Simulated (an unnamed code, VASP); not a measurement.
# Cross-check of GaGeTe between VASP and the unnamed code, part 2 of 2

One calculation is typed for both programs; each brings its own data sets. How far apart do they land? The cell is taken from a series of runs on this material, whose earlier steps may have relaxed, scaled, displaced or heated it; both programs get it as it stands.

VASP 6.6.1 and the unnamed code.

So far: The structure; the unnamed code: single point, HSE06; VASP: single point, HSE06.

## 3. VASP: single point, HSE06 (continued)

Level of this step: HSE06; plane waves and PAW (Te, Ga_d, Ge_d) (VASP).

Numbers of over 12 decimals in the logs are rounded to 6 here.

From OUTCAR (step 3):

```text
ion  position               nearest neighbor table
   1  0.886  0.773  0.396-   3 2.67   3 2.67   3 2.67
   2  0.886  0.773  0.604-   4 2.67   4 2.67   4 2.67
   3  0.220  0.439  0.428-   5 2.44   1 2.67   1 2.67   1 2.67
   4  0.553  0.106  0.572-   6 2.44   2 2.67   2 2.67   2 2.67
   5  0.220  0.439  0.490-   3 2.44   6 2.48   6 2.48   6 2.48
   6  0.553  0.106  0.510-   4 2.44   5 2.48   5 2.48   5 2.48

  LATTYP: Found a hexagonal cell.
 ALAT       =     4.0721207881
 C/A-ratio  =     9.7492196489

 Subroutine GETGRP returns: Found 12 space group operations
 (whereof  2 operations were pure point group operations)

The static configuration has the point symmetry C_1h.
 The point group associated with its full space group is D_3d.

 Found      3 irreducible k-points:

   k-points           NKPTS =      3   k-points in BZ     NKDIM =      9   number of bands    NBANDS=     40

   dimension x,y,z NGX =    28 NGY =   28 NGZ =  270
   dimension x,y,z NGXF=    56 NGYF=   56 NGZF=  540

   ENCUT  =  410.0 eV  30.13 Ry    5.49 a.u.   6.72  6.72 65.54*2*pi/ulx,y,z

   NELECT =      66.0000    total number of electrons

 k-points in reciprocal lattice and weights: Automatic mesh
   0.00000000  0.00000000  0.00000000       0.111
   0.33333333  0.00000000  0.00000000       0.667
   0.33333333  0.33333333  0.00000000       0.222

  exchange ACFDT corr.  =         0.00000000  see jH, gK, PRB 81, 115126

 dipolmoment           0.000000      0.000000     -0.000016 electrons x Angstroem

 average (electrostatic) potential at core
       1 -92.4432       2 -92.4433       3 -65.6619       4 -65.6619       5 -73.8955
       6 -73.8956

 E-fermi :  -2.6464

 k-point     1 :       0.0000    0.0000    0.0000
  band No.  band energies     occupation
    ...
     29      -3.3697      2.00000
     30      -3.3697      2.00000
     31      -2.8249      2.00000
     32      -2.8249      2.00000
     33      -2.7059      2.00000
     34      -1.0266      0.00000
     35      -0.4672      0.00000
     36       0.1513      0.00000
     37       1.2714      0.00000
     38       1.2715      0.00000
    ...

 k-point     2 :       0.3333    0.0000    0.0000
  band No.  band energies     occupation
    ...
     29      -4.7492      2.00000
     30      -4.5730      2.00000
     31      -4.5074      2.00000
     32      -3.9260      2.00000
     33      -3.5164      2.00000
     34      -0.6111      0.00000
     35      -0.1275      0.00000
     36       0.3128      0.00000
     37       0.7261      0.00000
     38       2.0816      0.00000
    ...

 k-point     3 :       0.3333    0.3333    0.0000
  band No.  band energies     occupation
    ...
     29      -6.4712      2.00000
     30      -4.8487      2.00000
     31      -4.8487      2.00000
     32      -4.7981      2.00000
     33      -4.4595      2.00000
     34       0.1053      0.00000
     35       0.1053      0.00000
     36       1.3236      0.00000
     37       1.8189      0.00000
     38       1.8189      0.00000
    ...

  Total        1.2244796      1.2244796     -1.4888381     -0.0000000     -0.0000000      0.0000000
  in kB        3.4411189      3.4411189     -4.1840380     -0.0000000     -0.0000000      0.0000000
  external PRESSURE =       0.8993999 kB  Pullay stress =       0.0000000 kB

  energy-cutoff  :      410.00
  volume of cell :      570.11
      direct lattice vectors                 reciprocal lattice vectors
     4.072120788  0.000000000  0.000000000     0.245572283  0.141781224 -0.000000000
    -2.036060394  3.526560050  0.000000000     0.000000000  0.283562448  0.000000000
     0.000000000  0.000000000 39.700000000     0.000000000 -0.000000000  0.025188917

 POSITION                                       TOTAL-FORCE (eV/Angst)
 -----------------------------------------------------------------------------------
      2.03606      2.72508     15.73069         0.000000      0.000000      0.237161
      2.03606      2.72508     23.96931         0.000000     -0.000000     -0.237161
     -0.00000      1.54956     17.00564         0.000000      0.000000     -0.138249
      2.03606      0.37404     22.69436         0.000000     -0.000000      0.138249
     -0.00000      1.54956     19.44827        -0.000000     -0.000000      0.075582
      2.03606      0.37404     20.25173         0.000000      0.000000     -0.075582
 -----------------------------------------------------------------------------------
    total drift:                               -0.000005     -0.000012     -0.000226

  FREE ENERGIE OF THE ION-ELECTRON SYSTEM (eV)
  ---------------------------------------------------
  free  energy   TOTEN  =       -26.3336894148 eV

  energy  without entropy=      -26.3336894148  energy(sigma->0) =      -26.33368941

 vacuum level on the upper side and lower side of the slab         2.660         2.660

 total charge
# of ion       s       p       d       tot
------------------------------------------
    1        1.330   2.195   0.026   3.551
    2        1.330   2.195   0.026   3.551
    3        0.866   0.720   9.992  11.578
    4        0.866   0.720   9.992  11.578
    5        1.096   1.290  10.017  12.403
    6        1.096   1.290  10.017  12.403
--------------------------------------------------
tot          6.584   8.410  40.070  55.064
```

## 4. Differences

Known differences besides the potentials themselves: exact exchange at q = 0 is treated differently, which shows on coarse meshes; VASP keeps PBE cores, the unnamed code makes them for the functional; fixed occupations in the unnamed code, narrow Gaussian smearing in VASP; the unnamed code cuts the interaction across the vacuum, VASP repeats the sheet with a dipole correction (LDIPOL); the data sets hold 86 valence electrons in the unnamed code (on its PAW soft_1 files) and 66 in VASP; the cutoff is 420 eV in the unnamed code and 410 eV in VASP; VASP takes a coarser grid for exact exchange (PRECFOCK = Fast). Total energies have different zeros and are not compared.

The two programs side by side:

```csv
quantity,unnamed code,VASP,difference
gap on the k mesh (eV),1.672,1.679,-0.008
```

A gap on the mesh is an upper bound, since the band edges may lie between its points. Where the cell holds vacuum, a pressure given here is an average over it and none of the material.

## 5. Summary of results

| Item | Value |
| --- | --- |
| difference in gap on the k mesh (single point, HSE06) | -0.0077 eV |

What this shows: The difference in gap on the k mesh is -0.0077 eV (single point, HSE06), within the 0.08 eV picked in this series as the mark of a large difference. The data sets hold unlike numbers of valence electrons (86 in the unnamed code and 66 in VASP), so part of the differences may come from the potentials. How closely two codes agree says nothing of how well the functional describes the real material.

Run times and hardware (HSE06, GaGeTe, 6 atoms, k-mesh 3×3×1), on shared hosts:

| program | run | cutoff | hardware | wall time |
| --- | --- | --- | --- | --- |
| VASP | SCF | 410 eV | 1 × NVIDIA H100 80GB HBM3 (shared with other runs) with 1 MPI rank × 4 threads of AMD EPYC 7R13 (Zen 3) | not given |
| unnamed code | SCF and bands | 420 eV | 4 threads of Arm Neoverse V1 | 2.2 min |

[Lines on the potential files, build, host, timing and source positions are cut from VASP's logs without a mark.]

[Logs are printed without paths, hosts, clocks, repeated set-up lines and the standing remarks that a program may print on its own settings, such as how far it seeks lower states.]

[Hosts, paths, dates, database ids (printed as entryN), source tags and the programs' standing remarks are cut or masked in the printed files.]

[VASP runs that did not converge can be left out without a line of their own.]
